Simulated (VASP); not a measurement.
# CaF2 (Fm-3m): a series in a change of volume, part 2 of 3

Wanted: the response of CaF2 to a change of volume, as a table, with a fit that predicts a row left out.

VASP 6.6.1, plane waves and PAW; the level of theory is named at each step.

So far: The structure; Relax the crystal, LDA; Relax at fixed volume, LDA.

## (4) Dielectric response, LDA

Linear response gives the dielectric tensors, Born charges and zone-centre modes.

Level: LDA; plane waves and PAW (Ca_sv, F).

File INCAR:

```
SYSTEM = CaF2
PREC = Accurate
ENCUT = 600
EDIFF = 1E-08
NELM = 120
ISMEAR = 0
SIGMA = 0.02
LREAL = .FALSE.
ALGO = Normal
GGA = CA
NBANDS = 18
LASPH = .TRUE.
LWAVE = .FALSE.
LCHARG = .FALSE.
KPAR = 4
LEPSILON = .TRUE.
IBRION = 8
NSW = 1
```

File POSCAR:

```
CaF2
1.0
    0.0000000000      2.7192748486      2.7192748486
    2.7192748486      0.0000000000      2.7192748486
    2.7192748486      2.7192748486      0.0000000000
Ca F
1 2
Direct
    0.0000000000      0.0000000000      0.0000000000
    0.2500000000      0.2500000000      0.2500000000
    0.7500000000      0.7500000000      0.7500000000
```

File KPOINTS:

```
Automatic mesh
0
Gamma
7 7 7
0 0 0
```

Potentials, in the order of the species: Ca_sv and F (LDA family, release 64).

On the command line:

```console
$ mpirun -np 4 vasp_std
```

The program printed:

```text
[... set-up lines as in an earlier step ...]
 entering main loop
       N       E                     dE             d eps       ncg     rms          rms(c)
DAV:   1     0.230446975559E+03    0.23045E+03   -0.14957E+04   720   0.151E+03
DAV:   2    -0.877201969067E+01   -0.23922E+03   -0.23201E+03   868   0.372E+02
DAV:   3    -0.199218955870E+02   -0.11150E+02   -0.11118E+02   784   0.879E+01
DAV:   4    -0.202537486846E+02   -0.33185E+00   -0.33151E+00  1168   0.124E+01
[...]
DAV:  13    -0.189792835229E+02   -0.64350E-07   -0.15933E-06   796   0.118E-02    0.266E-03
DAV:  14    -0.189792834008E+02    0.12208E-06   -0.63406E-07   784   0.583E-03    0.180E-04
DAV:  15    -0.189792834024E+02   -0.15480E-08   -0.10680E-08   582   0.114E-03
   1 F= -.18979283E+02 E0= -.18979283E+02  d E =-.175047E-20
 Linear response reoptimize wavefunctions to high precision
DAV:   1    -0.189792834025E+02   -0.92768E-10   -0.22978E-09   620   0.356E-04
DAV:   2    -0.189792834025E+02   -0.65029E-10   -0.22149E-10   384   0.113E-04
 Linear response G [H, r] |phi>, progress :
  Direction:   1
       N       E                     dE             d eps       ncg     rms
RMM:   1    -0.811545173358E+02   -0.81155E+02    0.53668E+02  1320   0.151E+02
RMM:   2    -0.818735335436E+02   -0.71902E+00   -0.12247E+01  1178   0.293E+01
RMM:   3    -0.825909876325E+02   -0.71745E+00   -0.39306E+00  1517   0.857E+00
RMM:   4    -0.827527926372E+02   -0.16181E+00   -0.77975E-01  1686   0.315E+00
[...]
RMM:  20    -0.827908802966E+02    0.63101E-07   -0.95457E-06   830   0.534E-04
RMM:  21    -0.827908803862E+02   -0.89566E-07   -0.23231E-04   772   0.532E-04
RMM:  22    -0.827908801898E+02    0.19638E-06   -0.99544E-06   726   0.523E-04
 Linear response G [H, r] |phi>, progress :
  Direction:   2
       N       E                     dE             d eps       ncg     rms
RMM:   1    -0.805532731783E+02   -0.80553E+02    0.55625E+02  1325   0.150E+02
RMM:   2    -0.809239306968E+02   -0.37066E+00   -0.12117E+01  1187   0.287E+01
RMM:   3    -0.816113140377E+02   -0.68738E+00   -0.37735E+00  1522   0.821E+00
RMM:   4    -0.817604248723E+02   -0.14911E+00   -0.73398E-01  1694   0.310E+00
[...]
RMM:  20    -0.817982842566E+02   -0.79976E-06   -0.86410E-05   849   0.580E-04
RMM:  21    -0.817982835609E+02    0.69565E-06   -0.11123E-04   784   0.565E-04
RMM:  22    -0.817982841831E+02   -0.62222E-06   -0.26118E-05   744   0.558E-04
 Linear response G [H, r] |phi>, progress :
  Direction:   3
       N       E                     dE             d eps       ncg     rms
RMM:   1    -0.801774925234E+02   -0.80177E+02    0.49834E+02  1324   0.147E+02
RMM:   2    -0.815885323568E+02   -0.14110E+01   -0.96752E+00  1160   0.265E+01
RMM:   3    -0.821067903205E+02   -0.51826E+00   -0.30317E+00  1427   0.724E+00
[...]
RMM:  16    -0.156009595714E+00    0.33292E-06   -0.12270E-07  2663   0.136E-04    0.172E-04
RMM:  17    -0.156009273695E+00    0.32202E-06   -0.25852E-08  2504   0.114E-04    0.348E-05
RMM:  18    -0.156009175775E+00    0.97920E-07   -0.23345E-08  1928   0.633E-05    0.155E-06
 change of polarisation eV/A/(eV/A) component  2 :     0.001     0.294    -0.002
 dielectric tensor                  component  2 :     0.006     2.321    -0.009
 Linear response to external field, progress :
  Direction:   3
       N       E                     dE             d eps       ncg     rms          rms(c)
RMM:   1    -0.154654905410E+00   -0.15465E+00   -0.22690E-01  3047   0.365E+00
RMM:   2    -0.157507269599E+00   -0.28524E-02   -0.24461E-02  2675   0.803E-01    0.689E-01
RMM:   3    -0.150188988321E+00    0.73183E-02   -0.93017E-03  2610   0.711E-01    0.340E-01
RMM:   4    -0.152707190601E+00   -0.25182E-02   -0.48268E-03  2799   0.545E-01    0.101E-01
[...]
RMM:  16    -0.156009566342E+00    0.32255E-06   -0.93649E-08  2676   0.137E-04    0.159E-04
RMM:  17    -0.156009252423E+00    0.31392E-06    0.46649E-09  2442   0.109E-04    0.297E-05
RMM:  18    -0.156009171250E+00    0.81173E-07   -0.61371E-09  1835   0.623E-05    0.279E-06
 change of polarisation eV/A/(eV/A) component  3 :     0.000    -0.001     0.294
 dielectric tensor                  component  3 :     0.001    -0.005     2.321
 Linear response DOF=           2
 Linear response progress:
  Degree of freedom:   1/  2
       N       E                     dE             d eps       ncg     rms          rms(c)
RMM:   1    -0.444078657673E+00   -0.44408E+00    0.17805E-01  1686   0.940E+00
RMM:   2    -0.406013167776E+00    0.38065E-01   -0.44789E-02  2230   0.193E+00    0.219E-01
RMM:   3    -0.406823565176E+00   -0.81040E-03   -0.20136E-02  2870   0.583E-01    0.157E-01
RMM:   4    -0.407216122721E+00   -0.39256E-03   -0.35826E-03  3163   0.250E-01    0.846E-02
[...]
RMM:  19    -0.407016193407E+00   -0.15927E-06    0.14139E-06  3167   0.396E-04    0.396E-05
RMM:  20    -0.407016268482E+00   -0.75075E-07    0.13025E-06  3167   0.324E-04    0.375E-05
RMM:  21    -0.407016291556E+00   -0.23074E-07    0.10904E-06  3294   0.266E-04    0.421E-05
 first order change of Fermi-energy  -0.20963E-04
 force on displaced ion       1 direction 1 :  -4.197   0.000   0.000
 Born effective charge ion    1 direction 1 :   2.363   0.000   0.000
 Linear response progress:
  Degree of freedom:   2/  2
       N       E                     dE             d eps       ncg     rms          rms(c)
RMM:   1    -0.535633866870E+00   -0.53563E+00    0.49852E-01  4550   0.449E+00
RMM:   2    -0.523560125478E+00    0.12074E-01   -0.15325E-02  3830   0.941E-01    0.853E-02
RMM:   3    -0.524802065725E+00   -0.12419E-02   -0.13068E-03  4617   0.204E-01    0.448E-02
RMM:   4    -0.526420933279E+00   -0.16189E-02   -0.65271E-04  4499   0.130E-01    0.101E-02
[...]
RMM:  15    -0.526515483484E+00   -0.44049E-07   -0.53321E-08  5788   0.228E-05    0.700E-07
RMM:  16    -0.526515466953E+00    0.16531E-07   -0.96367E-09  5840   0.113E-05    0.141E-06
RMM:  17    -0.526515472687E+00   -0.57337E-08   -0.12762E-08  5511   0.585E-06    0.643E-07
 first order change of Fermi-energy   0.39582E-04
 force on displaced ion       2 direction 1 :  -4.316   0.000   0.000
 Born effective charge ion    2 direction 1 :  -1.182   0.000   0.000
 Born effective charges drift removed
 Linear response finished
```

Elapsed: 76 s, on 4 MPI ranks of Intel Xeon 6975P-C (Granite Rapids), shared host; peak memory 1.4 GiB; 4.2 min of CPU time.

From OUTCAR (step 4):

```text
  LATTYP: Found a face centered cubic cell.
 ALAT       =     5.4385496972

 Subroutine GETGRP returns: Found 48 space group operations
 (whereof 48 operations were pure point group operations)

The static configuration has the point symmetry O_h .

 Found     20 irreducible k-points:

   k-points           NKPTS =     20   k-points in BZ     NKDIM =     20   number of bands    NBANDS=     18

   dimension x,y,z NGX =    32 NGY =   32 NGZ =   32
   dimension x,y,z NGXF=    64 NGYF=   64 NGZF=   64

   ENCUT  =  600.0 eV  44.10 Ry    6.64 a.u.   7.68  7.68  7.68*2*pi/ulx,y,z

   NELECT =      24.0000    total number of electrons

  Total       -1.3115483     -1.3115483     -1.3115483     -0.0000000     -0.0000000      0.0000000
  in kB      -52.2523180    -52.2523180    -52.2523180     -0.0000000     -0.0000000      0.0000000
  external PRESSURE =     -52.2523180 kB  Pullay stress =       0.0000000 kB

 POSITION                                       TOTAL-FORCE (eV/Angst)
 -----------------------------------------------------------------------------------
      0.00000      0.00000      0.00000        -0.000000     -0.000000     -0.000000
      1.35964      1.35964      1.35964         0.000000     -0.000000     -0.000000
      4.07891      4.07891      4.07891        -0.000000      0.000000      0.000000
 -----------------------------------------------------------------------------------
    total drift:                                0.000000     -0.000000      0.000000

 MACROSCOPIC STATIC DIELECTRIC TENSOR (including local field effects in DFT)
 ------------------------------------------------------
           2.321065     0.000000     0.000000
          -0.000000     2.321065     0.000000
           0.000000     0.000000     2.321065
 ------------------------------------------------------

 PIEZOELECTRIC TENSOR (including local field effects)  for field in x, y, z        (C/m^2)
          XX          YY          ZZ          XY          YZ          ZX
  --------------------------------------------------------------------------------
  x     0.00000     0.00000     0.00000     0.00000     0.00000     0.00000
  y     0.00000     0.00000     0.00000     0.00000     0.00000     0.00000
  z     0.00000     0.00000     0.00000     0.00000     0.00000     0.00000

 BORN EFFECTIVE CHARGES (including local field effects) (in |e|, cummulative output)
 ---------------------------------------------------------------------------------
 ion    1
    1     2.36342     0.00000     0.00000
    2     0.00000     2.36342     0.00000
    3     0.00000     0.00000     2.36342
 ion    2
    1    -1.18171     0.00000     0.00000
    2     0.00000    -1.18171     0.00000
    3     0.00000     0.00000    -1.18171
 ion    3
    1    -1.18171     0.00000     0.00000
    2     0.00000    -1.18171     0.00000
    3     0.00000     0.00000    -1.18171

 Eigenvectors and eigenvalues of the dynamical matrix
 ----------------------------------------------------

   1 f  =    9.188608 THz    57.733725 2PiTHz  306.498962 cm-1    38.001011 meV
             X         Y         Z           dx          dy          dz
      0.000000  0.000000  0.000000     0.000000   -0.000000    0.000000
      1.359637  1.359637  1.359637     0.514894    0.484649    0.000000
      4.078912  4.078912  4.078912    -0.514894   -0.484649    0.000000

   2 f  =    9.188608 THz    57.733725 2PiTHz  306.498962 cm-1    38.001011 meV
             X         Y         Z           dx          dy          dz
      0.000000  0.000000  0.000000     0.000000    0.000000    0.000000
      1.359637  1.359637  1.359637    -0.484649    0.514894    0.000000
      4.078912  4.078912  4.078912     0.484649   -0.514894    0.000000

   3 f  =    9.188608 THz    57.733725 2PiTHz  306.498962 cm-1    38.001011 meV
             X         Y         Z           dx          dy          dz
      0.000000  0.000000  0.000000     0.000000    0.000000   -0.000000
      1.359637  1.359637  1.359637     0.000000    0.000000    0.707107
      4.078912  4.078912  4.078912     0.000000    0.000000   -0.707107

   4 f  =    7.226289 THz    45.404112 2PiTHz  241.043048 cm-1    29.885516 meV
             X         Y         Z           dx          dy          dz
      0.000000  0.000000  0.000000     0.672287    0.195297   -0.000000
      1.359637  1.359637  1.359637    -0.484876   -0.140855    0.000000
      4.078912  4.078912  4.078912    -0.484876   -0.140855    0.000000

   5 f  =    7.226289 THz    45.404112 2PiTHz  241.043048 cm-1    29.885516 meV
             X         Y         Z           dx          dy          dz
      0.000000  0.000000  0.000000     0.000000    0.000000    0.700079
      1.359637  1.359637  1.359637     0.000000    0.000000   -0.504920
      4.078912  4.078912  4.078912     0.000000    0.000000   -0.504920

   6 f  =    7.226289 THz    45.404112 2PiTHz  241.043048 cm-1    29.885516 meV
             X         Y         Z           dx          dy          dz
      0.000000  0.000000  0.000000    -0.195297    0.672287    0.000000
      1.359637  1.359637  1.359637     0.140855   -0.484876    0.000000
      4.078912  4.078912  4.078912     0.140855   -0.484876    0.000000

   7 f/i=    0.024896 THz     0.156424 2PiTHz    0.830431 cm-1     0.102960 meV
             X         Y         Z           dx          dy          dz
      0.000000  0.000000  0.000000     0.455076    0.550268    0.000000
      1.359637  1.359637  1.359637     0.315484    0.381477   -0.000000
      4.078912  4.078912  4.078912     0.315484    0.381477    0.000000

   8 f/i=    0.024896 THz     0.156424 2PiTHz    0.830431 cm-1     0.102960 meV
             X         Y         Z           dx          dy          dz
      0.000000  0.000000  0.000000     0.000000    0.000000   -0.714065
      1.359637  1.359637  1.359637     0.000000    0.000000   -0.495031
      4.078912  4.078912  4.078912     0.000000    0.000000   -0.495031

   9 f/i=    0.024896 THz     0.156424 2PiTHz    0.830431 cm-1     0.102960 meV
             X         Y         Z           dx          dy          dz
      0.000000  0.000000  0.000000     0.550268   -0.455076    0.000000
      1.359637  1.359637  1.359637     0.381477   -0.315484    0.000000
      4.078912  4.078912  4.078912     0.381477   -0.315484    0.000000

 MACROSCOPIC STATIC DIELECTRIC TENSOR IONIC CONTRIBUTION
 ------------------------------------------------------
           6.016065     0.000000     0.000000
           0.000000     6.016065     0.000000
           0.000000     0.000000     6.016065
 ------------------------------------------------------

 ELASTIC MODULI CONTR FROM IONIC RELAXATION (kBar)
 Direction    XX          YY          ZZ          XY          YZ          ZX
 --------------------------------------------------------------------------------
 XX          -0.0000     -0.0000     -0.0000     -0.0000     -0.0000      0.0000
 YY          -0.0000     -0.0000     -0.0000     -0.0000     -0.0000      0.0000
 ZZ          -0.0000     -0.0000     -0.0000      0.0000     -0.0000      0.0000
 XY          -0.0000     -0.0000      0.0000    -56.9716      0.0000     -0.0000
 YZ          -0.0000     -0.0000     -0.0000      0.0000    -56.9716      0.0000
 ZX           0.0000      0.0000      0.0000     -0.0000      0.0000    -56.9716
 --------------------------------------------------------------------------------

 PIEZOELECTRIC TENSOR IONIC CONTR  for field in x, y, z        (C/m^2)
          XX          YY          ZZ          XY          YZ          ZX
  --------------------------------------------------------------------------------
  x     0.00000    -0.00000     0.00000    -0.00000     0.00000     0.00000
  y    -0.00000    -0.00000     0.00000    -0.00000    -0.00000    -0.00000
  z     0.00000    -0.00000    -0.00000     0.00000     0.00000     0.00000

[... 1 part as in an earlier step ...]

[... 3 further parts left out ...]
```

This run gave:

```
ε∞, diagonal : 2.32, 2.32, 2.32
```

## (5) Gap at another level, r2SCAN

The gap is read on the mesh at a level that opens it further.

Level: r2SCAN; plane waves and PAW (Ca_sv, F).

File INCAR:

```
SYSTEM = CaF2
PREC = Accurate
ENCUT = 600
EDIFF = 1E-06
NELM = 100
ISMEAR = 0
SIGMA = 0.02
LREAL = .FALSE.
ALGO = Normal
METAGGA = R2SCAN
LASPH = .TRUE.
NBANDS = 16
LWAVE = .FALSE.
LCHARG = .FALSE.
KPAR = 4
```

POSCAR is that of step 4.

File KPOINTS:

```
Automatic mesh
0
Gamma
8 8 8
0 0 0
```

On the command line:

```console
$ mpirun -np 4 vasp_std
```

The program printed:

```text
[banner, memory and clock lines left out]
running    4 mpi-ranks, on    1 nodes
[...]
|                                                                             |
|               ----> ADVICE to this user running VASP <----                  |
|                                                                             |
|     You enforced a specific xc type in the INCAR file but a different       |
|     [... a line on the potential file left out ...]
|     I HOPE YOU KNOW WHAT YOU ARE DOING!                                     |
|                                                                             |

 LDA part: xc-table for (None), standard interpolation
 POSCAR, INCAR and KPOINTS ok, starting setup
[...]
entering main loop
       N       E                     dE             d eps       ncg     rms          rms(c)
DAV:   1     0.145749623808E+03    0.14575E+03   -0.15074E+04   928   0.173E+03
DAV:   2    -0.109863507951E+03   -0.25561E+03   -0.25032E+03  1160   0.423E+02
DAV:   3    -0.120922606091E+03   -0.11059E+02   -0.11047E+02  1104   0.989E+01
DAV:   4    -0.121384580231E+03   -0.46197E+00   -0.46179E+00  1544   0.153E+01
[...]
DAV:  13    -0.113469873435E+03    0.10984E-05   -0.12071E-05  1304   0.324E-02    0.438E-03
DAV:  14    -0.113469872309E+03    0.11257E-05   -0.48526E-06  1024   0.173E-02    0.297E-03
DAV:  15    -0.113469872229E+03    0.80333E-07   -0.41886E-07   560   0.575E-03
   1 F= -.11346987E+03 E0= -.11346987E+03  d E =-.682312E-17
```

Wall time 14 s (4 MPI ranks); peak memory 0.74 GiB.

OUTCAR, selected parts (step 5):

```text
  Total        0.1164688      0.1164688      0.1164688      0.0000000      0.0000000     -0.0000000
  in kB        4.6401385      4.6401385      4.6401385      0.0000000      0.0000000     -0.0000000
  external PRESSURE =       4.6401385 kB  Pullay stress =       0.0000000 kB

 POSITION                                       TOTAL-FORCE (eV/Angst)
 -----------------------------------------------------------------------------------
      0.00000      0.00000      0.00000         0.000000     -0.000000      0.000000
      1.35964      1.35964      1.35964         0.000000      0.000000      0.000000
      4.07891      4.07891      4.07891        -0.000000     -0.000000     -0.000000
 -----------------------------------------------------------------------------------
    total drift:                                0.000000     -0.000000      0.000000

  FREE ENERGIE OF THE ION-ELECTRON SYSTEM (eV)
  ---------------------------------------------------
  free  energy   TOTEN  =      -113.4698722290 eV

  energy  without entropy=     -113.4698722290  energy(sigma->0) =     -113.46987223

[... 1 part as in an earlier step ...]

[... 2 further parts left out ...]
[key lines of the parts left out:]
E-fermi :  -1.3236
```

Numbers from this step:

| Property | Result |
| --- | --- |
| energy(sigma→0) of the program | -113.4699 eV |
| stress, compression positive | xx, yy, zz 0.46, 0.46, 0.46 GPa |

The run ends at a pressure of 0.46 GPa.

## (6) Gap at another level, TB-mBJ

The gap is read on the mesh at a level that opens it further.

Level: TB-mBJ; plane waves and PAW (Ca_sv, F).

TB-mBJ has no energy functional, so the total energy, stress and pressure in this output mean nothing.

Changes to INCAR since step 5:

```diff
@@ -4,3 +4,3 @@
 EDIFF = 1E-06
-NELM = 100
+NELM = 150
 ISMEAR = 0
@@ -9,3 +9,3 @@
 ALGO = Normal
-METAGGA = R2SCAN
+METAGGA = MBJ
 LASPH = .TRUE.
```

POSCAR is that of step 5.

KPOINTS is that of step 5.

On the command line:

```console
$ mpirun -np 4 vasp_std
```

The program printed:

```text
[banner, memory and clock lines left out]
running    4 mpi-ranks, on    1 nodes
[...]
[... a notice as in an earlier step ...]

 LDA part: xc-table for (None), standard interpolation
 POSCAR, INCAR and KPOINTS ok, starting setup
[...]
entering main loop
       N       E                     dE             d eps       ncg     rms          rms(c)
DAV:   1     0.230009825699E+03    0.23001E+03   -0.14586E+04   928   0.169E+03
DAV:   2    -0.122297441732E+02   -0.24224E+03   -0.23730E+03  1168   0.406E+02
DAV:   3    -0.230552748765E+02   -0.10826E+02   -0.10809E+02  1144   0.953E+01
DAV:   4    -0.235272390135E+02   -0.47196E+00   -0.47163E+00  1456   0.153E+01
[...]
DAV:  93    -0.208974642883E+02    0.17198E-05   -0.21695E-11   464   0.421E-05    0.415E-06
DAV:  94    -0.208974626311E+02    0.16572E-05   -0.10419E-11   464   0.262E-05    0.371E-06
DAV:  95    -0.208974623845E+02    0.24657E-06   -0.42350E-12   464   0.157E-05
   1 F= -.20897462E+02 E0= -.20897462E+02  d E =-.290662E-61
```

Wall time 48 s (4 MPI ranks); peak memory 0.75 GiB; 2.7 min of CPU time.

OUTCAR, selected parts (step 6):

```text
  Total     -100.3905826   -100.3905826   -100.3905826     -0.0000000     -0.0000000     -0.0000000
  in kB    -3999.5786752  -3999.5786752  -3999.5786752     -0.0000000     -0.0000000     -0.0000000
  external PRESSURE =   -3999.5786752 kB  Pullay stress =       0.0000000 kB

 POSITION                                       TOTAL-FORCE (eV/Angst)
 -----------------------------------------------------------------------------------
      0.00000      0.00000      0.00000         0.000000     -0.000000      0.000000
      1.35964      1.35964      1.35964        -0.000000     -0.000000     -0.000000
      4.07891      4.07891      4.07891         0.000000      0.000000      0.000000
 -----------------------------------------------------------------------------------
    total drift:                                0.000000     -0.000000      0.000000

  FREE ENERGIE OF THE ION-ELECTRON SYSTEM (eV)
  ---------------------------------------------------
  free  energy   TOTEN  =       -20.8974623845 eV

  energy  without entropy=      -20.8974623845  energy(sigma->0) =      -20.89746238

[... 2 parts as in an earlier step ...]

[... 1 further part left out ...]
[key lines of the parts left out:]
E-fermi :   0.8829
```

(Part 2 of 3 ends here.)

[Lines on the potential files, build, host, timing and source positions are cut from VASP's logs without a mark.]

[Logs are printed without paths, hosts, clocks, repeated set-up lines and the standing remarks that a program may print on its own settings, such as how far it seeks lower states.]

[Hosts, paths, dates, database ids (printed as entryN), source tags and the programs' standing remarks are cut or masked in the printed files.]

[In band tables of VASP the shares of atoms and orbitals are scaled to a sum of 1 inside the atoms' spheres.]
